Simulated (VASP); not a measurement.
# InAg3 (Pm-3m) in VASP: relaxation of the atoms with r2SCAN

Aim: the relaxation of the atoms of InAg3 with r2SCAN.

Program: VASP 6.6.1. These are calculated values, not measurements. Logs are shortened: lines on timing, memory, paths and dates and some standing lists are left out, and cuts for length are marked.

## Step 1: The cell of the first run

It takes space group Pm-3m (No. 221, cubic). Conventional cell: a = 4.130 Å, b = 4.130 Å, c = 4.130 Å, α = 90.00°, β = 90.00°, γ = 90.00°. Within 3.8 Å of In (site symmetry m-3m) lie 12 Ag at 2.92 Å. Within 3.8 Å of Ag (site symmetry 4/mmm) lie 4 In at 2.92 Å and 8 Ag at 2.92 Å.

## Step 2: Relaxation of the atoms, r2SCAN

POSCAR

```
InAg3
1.0
    4.1304313200      0.0000000000      0.0000000000
    0.0000000000      4.1304313200      0.0000000000
    0.0000000000      0.0000000000      4.1304313200
In Ag
1 3
Direct
    0.0000000000      0.0000000000      0.0000000000
    0.0000000000      0.5000000000      0.5000000000
    0.5000000000      0.0000000000      0.5000000000
    0.5000000000      0.5000000000      0.0000000000
```

INCAR.step1

```
PREC = Accurate ; ENCUT = 520
ISMEAR = -1 ; SIGMA = 0.1
LREAL = False ; LASPH = True
NELM = 60 ; GGA = PE
ALGO = Normal ; EDIFF = 1E-4
LWAVE = True ; LCHARG = False
```

INCAR.step2

```
PREC = Accurate ; ENCUT = 520
EDIFF = 1E-6 ; ISMEAR = -1
SIGMA = 0.1 ; LREAL = False
LASPH = True ; NELM = 60
ALGO = Normal ; ISIF = 2
LWAVE = False ; LCHARG = False
METAGGA = R2SCAN ; LMIXTAU = True
IBRION = 2 ; NSW = 50
EDIFFG = -0.01 ; ISTART = 1
```

KPOINTS

```
Automatic mesh
0
Gamma
  8 8 8
```

Potentials or basis: VASP PAW PBE potentials, release 64 (In_d, Ag).

On the command line:

```sh
$ cat potpaw_PBE.64/In_d/POTCAR potpaw_PBE.64/Ag/POTCAR > POTCAR
$ cp INCAR.step1 INCAR
$ mpirun -np 1 vasp_std > vasp.out
$ cp INCAR.step2 INCAR
$ mpirun -np 1 vasp_std > vasp.out
```

OUTCAR:

```text
PREC = Accurate
   ENCUT = 520
   EDIFF = 1E-6
   ISMEAR = -1
   LREAL = False
   LASPH = True
   NELM = 60
   ISIF = 2
   METAGGA = R2SCAN
   IBRION = 2
   NSW = 50
   EDIFFG = -0.01
   ISTART = 1

 ion  position               nearest neighbor table
   1  0.000  0.000  0.000-   2 2.92   3 2.92   4 2.92   2 2.92   3 2.92   2 2.92   4 2.92   2 2.92
                             3 2.92   4 2.92   3 2.92   4 2.92
   2  0.000  0.500  0.500-   1 2.92   3 2.92   4 2.92   1 2.92   4 2.92   1 2.92   3 2.92   1 2.92
                             3 2.92   4 2.92   4 2.92   3 2.92
   3  0.500  0.000  0.500-   1 2.92   2 2.92   4 2.92   1 2.92   4 2.92   2 2.92   4 2.92   4 2.92
                             1 2.92   2 2.92   1 2.92   2 2.92
   4  0.500  0.500  0.000-   1 2.92   2 2.92   3 2.92   2 2.92   3 2.92   1 2.92   3 2.92   3 2.92
                             1 2.92   2 2.92   2 2.92   1 2.92

  LATTYP: Found a simple cubic cell.
 ALAT       =     4.1304313200

  Lattice vectors:

 A1 = (   4.1304313200,   0.0000000000,   0.0000000000)
 A2 = (   0.0000000000,   4.1304313200,   0.0000000000)
 A3 = (   0.0000000000,   0.0000000000,   4.1304313200)

Analysis of symmetry for initial positions (statically):
=====================================================================
 Subroutine PRICEL returns:
 Original cell was already a primitive cell.

 Routine SETGRP: Setting up the symmetry group for a
 simple cubic supercell.

 Subroutine GETGRP returns: Found 48 space group operations
 (whereof 48 operations were pure point group operations)
 out of a pool of 48 trial point group operations.

The static configuration has the point symmetry O_h .

Analysis of symmetry for dynamics (positions and initial velocities):
=====================================================================
 Subroutine PRICEL returns:
 Original cell was already a primitive cell.

 Routine SETGRP: Setting up the symmetry group for a
 simple cubic supercell.

 Subroutine GETGRP returns: Found 48 space group operations
 (whereof 48 operations were pure point group operations)
 out of a pool of 48 trial point group operations.

The dynamic configuration has the point symmetry O_h .

 Subroutine INISYM returns: Found 48 space group operations
 (whereof 48 operations are pure point group operations),
 and found     1 'primitive' translations

----------------------------------------------------------------------------------------

                                     Primitive cell

  volume of cell :      70.4671

  direct lattice vectors                    reciprocal lattice vectors
     4.130431320  0.000000000  0.000000000     0.242105466  0.000000000  0.000000000
     0.000000000  4.130431320  0.000000000     0.000000000  0.242105466  0.000000000
     0.000000000  0.000000000  4.130431320     0.000000000  0.000000000  0.242105466

  length of vectors
     4.130431320  4.130431320  4.130431320     0.242105466  0.242105466  0.242105466

  position of ions in fractional coordinates (direct lattice)
     0.000000000  0.000000000  0.000000000
     0.000000000  0.500000000  0.500000000
     0.500000000  0.000000000  0.500000000
     0.500000000  0.500000000  0.000000000

  ion indices of the primitive-cell ions
   primitive index   ion index
                 1           1
                 2           2
                 3           3
                 4           4

----------------------------------------------------------------------------------------

 KPOINTS: Automatic mesh

Automatic generation of k-mesh.
 Grid dimensions read from file:
 generate k-points for:    8    8    8

 Generating k-lattice:

  Cartesian coordinates                     Fractional coordinates (reciprocal lattice)
     0.030263183  0.000000000  0.000000000     0.125000000  0.000000000  0.000000000
     0.000000000  0.030263183  0.000000000     0.000000000  0.125000000  0.000000000
     0.000000000  0.000000000  0.030263183     0.000000000  0.000000000  0.125000000

  Length of vectors
     0.030263183  0.030263183  0.030263183

  Shift w.r.t. Gamma in fractional coordinates (k-lattice)
     0.000000000  0.000000000  0.000000000

 Subroutine IBZKPT returns following result:
 ===========================================

 Found     35 irreducible k-points:

 Following reciprocal coordinates:
            Coordinates               Weight
  0.000000  0.000000  0.000000      1.000000
  0.125000  0.000000  0.000000      6.000000
  0.250000  0.000000  0.000000      6.000000
  0.375000  0.000000  0.000000      6.000000
  0.500000  0.000000  0.000000      3.000000
  0.125000  0.125000  0.000000     12.000000
[... 16 lines left out ...]
  0.375000  0.375000  0.125000     24.000000
  0.500000  0.375000  0.125000     24.000000
 [... further k-points ...]
   k-points           NKPTS =     35   k-points in BZ     NKDIM =     35   number of bands    NBANDS=     27
   number of dos      NEDOS =    301   number of ions     NIONS =      4
   total plane-waves  NPLWV =  32768
   dimension x,y,z NGX =    32 NGY =   32 NGZ =   32
   dimension x,y,z NGXF=    64 NGYF=   64 NGZF=   64
   ions per type =               1   3
   NGX,Y,Z   is equivalent  to a cutoff of  12.88, 12.88, 12.88 a.u.
   NGXF,Y,Z  is equivalent  to a cutoff of  25.76, 25.76, 25.76 a.u.
 SYSTEM =  unknown system
   PREC   = accura    normal or accurate (medium, high low for compatibility)
   ISTART =      1    job   : 0-new  1-cont  2-samecut
   ICHARG =      0    charge: 1-file 2-atom 10-const
   ISPIN  =      1    spin polarized calculation?
   LNONCOLLINEAR =      F non collinear calculations
   LSORBIT =      F    spin-orbit coupling
   LASPH  =      T    aspherical Exc in radial PAW
   ENCUT  =  520.0 eV  38.22 Ry    6.18 a.u.   7.68  7.68  7.68*2*pi/ulx,y,z
   NELM   =     60;   NELMIN=  2; NELMDL=  0     # of ELM steps
   EDIFF  = 0.1E-05   stopping-criterion for ELM
   LREAL  =      F    real-space projection
   EDIFFG = -.1E-01   stopping-criterion for IOM
   NSW    =     50    number of steps for IOM
   IBRION =      2    ionic relax: 0-MD 1-quasi-New 2-CG
   NFREE  =      1    steps in history (QN), initial steepest desc. (CG)
   ISIF   =      2    stress and relaxation
   ISYM   =      2    0-nonsym 1-usesym 2-fastsym
   POTIM  = 0.5000    time-step for ionic-motion
   TEBEG  =    0.0;   TEEND  =   0.0 temperature during run
   PSTRESS=    0.0 pullay stress
   NELECT =      46.0000    total number of electrons
   NUPDOWN=      -1.0000    fix difference up-down
   EMIN   =  10.00;   EMAX   =-10.00  energy-range for DOS
   EFERMI =   0.00;   METHOD = LEGACY
   ISMEAR =    -1;   SIGMA  =   0.10  broadening in eV -4-tet -1-fermi 0-gaus
   EFERMI_NEDOS =   21; number of points for ismear=-14 and -15
   IALGO  =     38    algorithm
   IMIX   =      4    mixing-type and parameters
     AMIX     =   0.40;   BMIX     =  1.00
     AMIX_MAG =   1.60;   BMIX_MAG =  1.00
  volume/ion in A,a.u.               =      17.62       118.88
  Fermi-wavevector in a.u.,A,eV,Ry     =   1.420143  2.683681 27.440308  2.016806
  Thomas-Fermi vector in A             =   2.541089
   LORBIT       =      0    0 simple, 1 ext, 2 COOP (PROOUT), +10 PAW based schemes
   METAGGA = R2SCAN    functional components
   LHFCALC =     F    Hartree Fock is set to
   AEXX    =    0.0000 exact exchange contribution
   IVDW    =     0    specifies the selected vdW correction
   LEPSILON=     F    determine dielectric tensor
   LRPA    =     F    only Hartree local field effects (RPA)
 conjugate gradient relaxation of ions
 non-spin polarized calculation
  energy-cutoff  :      520.00
  volume of cell :       70.47
 maximum number of plane-waves:      1924
 NGX is ok and might be reduce to    32
   NGX = 15   NGY = 15   NGZ = 15

 number of electron      45.9999990 magnetization

 Free energy of the ion-electron system (eV)
  ---------------------------------------------------
  ext. energy  EPLUGINS =         0.00000000
  ---------------------------------------------------
  free energy    TOTEN  =       -86.78165040 eV

  energy without entropy =      -86.74007940  energy(sigma->0) =      -86.76086490

 E-fermi :   9.4787     XC(G=0): -12.9974

 val. band max:        9.4723643640   @ k =   0.2500   0.1250   0.0000
 cond. band min:       9.5288959012   @ k =   0.5000   0.2500   0.2500
 fundamental gap:      0.0565315371
 Fermi energy:         9.4787452247

 k-point     1 :       0.0000    0.0000    0.0000
  band No.  band energies     occupation
      1      -5.9962      2.00000
      2      -5.9962      2.00000
      3      -5.9605      2.00000
      4      -5.9605      2.00000
      5      -5.9605      2.00000
      6      -0.3895      2.00000
[... 19 lines left out ...]
     26      14.5264      0.00000
     27      14.5264      0.00000

 k-point     2 :       0.1250    0.0000    0.0000
  band No.  band energies     occupation
      1      -5.9921      2.00000
      2      -5.9831      2.00000
      3      -5.9593      2.00000
      4      -5.9572      2.00000
      5      -5.9572      2.00000
      6      -0.2337      2.00000
[... 19 lines left out ...]
     26      14.5730      0.00000
     27      15.4034      0.00000

 k-point     3 :       0.2500    0.0000    0.0000
  band No.  band energies     occupation
      1      -5.9823      2.00000
      2      -5.9564      2.00000
      3      -5.9514      2.00000
      4      -5.9492      2.00000
      5      -5.9492      2.00000
      6       0.2205      2.00000
[... 594 lines left out ...]
      1      -5.9770      2.00000
      2      -5.9476      2.00000
      3      -5.9464      2.00000
      4      -5.9285      2.00000
      5      -5.8751      2.00000
      6       1.7012      2.00000
[... 19 lines left out ...]
     26      14.8682      0.00000
     27      15.1327      0.00000

 k-point    24 :       0.5000    0.3750    0.1250
  band No.  band energies     occupation
      1      -5.9824      2.00000
      2      -5.9468      2.00000
      3      -5.9455      2.00000
      4      -5.9268      2.00000
      5      -5.8656      2.00000
      6       1.8188      2.00000
[... 19 lines left out ...]
     26      14.1818      0.00000
     27      15.7226      0.00000

 [... further k-points ...]

------------------------ aborting loop because EDIFF is reached ----------------------------------------

  FORCE on cell =-STRESS in cart. coord.  units (eV):
  Direction    XX          YY          ZZ          XY          YZ          ZX
  --------------------------------------------------------------------------------------
  -------------------------------------------------------------------------------------
  Total        1.9128452      1.9128452      1.9128452      0.0000000     -0.0000000     -0.0000000
  in kB       43.4914810     43.4914810     43.4914810      0.0000000     -0.0000000     -0.0000000
  external PRESSURE =      43.4914810 kB  Pullay stress =       0.0000000 kB

 VOLUME and BASIS-vectors are now :
 -----------------------------------------------------------------------------
  energy-cutoff  :      520.00
  volume of cell :       70.47
      direct lattice vectors                 reciprocal lattice vectors
     4.130431320  0.000000000  0.000000000     0.242105466  0.000000000  0.000000000
     0.000000000  4.130431320  0.000000000     0.000000000  0.242105466  0.000000000
     0.000000000  0.000000000  4.130431320     0.000000000  0.000000000  0.242105466

 POSITION                                       TOTAL-FORCE (eV/Angst)
 -----------------------------------------------------------------------------------
      0.00000      0.00000      0.00000         0.000000      0.000000      0.000000
      0.00000      2.06522      2.06522         0.000000      0.000000      0.000000
      2.06522      0.00000      2.06522         0.000000      0.000000      0.000000
      2.06522      2.06522      0.00000         0.000000      0.000000      0.000000
 -----------------------------------------------------------------------------------
    total drift:                                0.000000     -0.000000     -0.000000

  FREE ENERGIE OF THE ION-ELECTRON SYSTEM (eV)
  ---------------------------------------------------
  free  energy   TOTEN  =       -86.7816503972 eV

  energy  without entropy=      -86.7400793984  energy(sigma->0) =      -86.76086490

 reached required accuracy - stopping structural energy minimisation
```

It took 4.2 min on 1 thread of Oxide Virtual Turin-like, shared host; peak memory 0.19 GiB.

Results:

```
Free energy             : -86.7817 eV
Pressure after relaxing : 4.3 GPa
Band gap on the k mesh  : zero (bands 23 and 24 overlap by 5.31 eV)
```

Final structure:
```xyz
4
Lattice="4.1304 0.0000 0.0000 0.0000 4.1304 0.0000 0.0000 0.0000 4.1304" Properties=species:S:1:pos:R:3 pbc="T T T"
In    0.0000    0.0000    0.0000
Ag    0.0000    2.0652    2.0652
Ag    2.0652    0.0000    2.0652
Ag    2.0652    2.0652    0.0000
```

Caveat: the relaxation stopped at its first step, so nothing moved; the PAW data sets were made with another functional, which shifts forces and pressure a little; spin-orbit coupling is left out, which moves the levels of the heavy elements.

The gap in the log of VASP goes by the Fermi energy; the results here count the filled bands.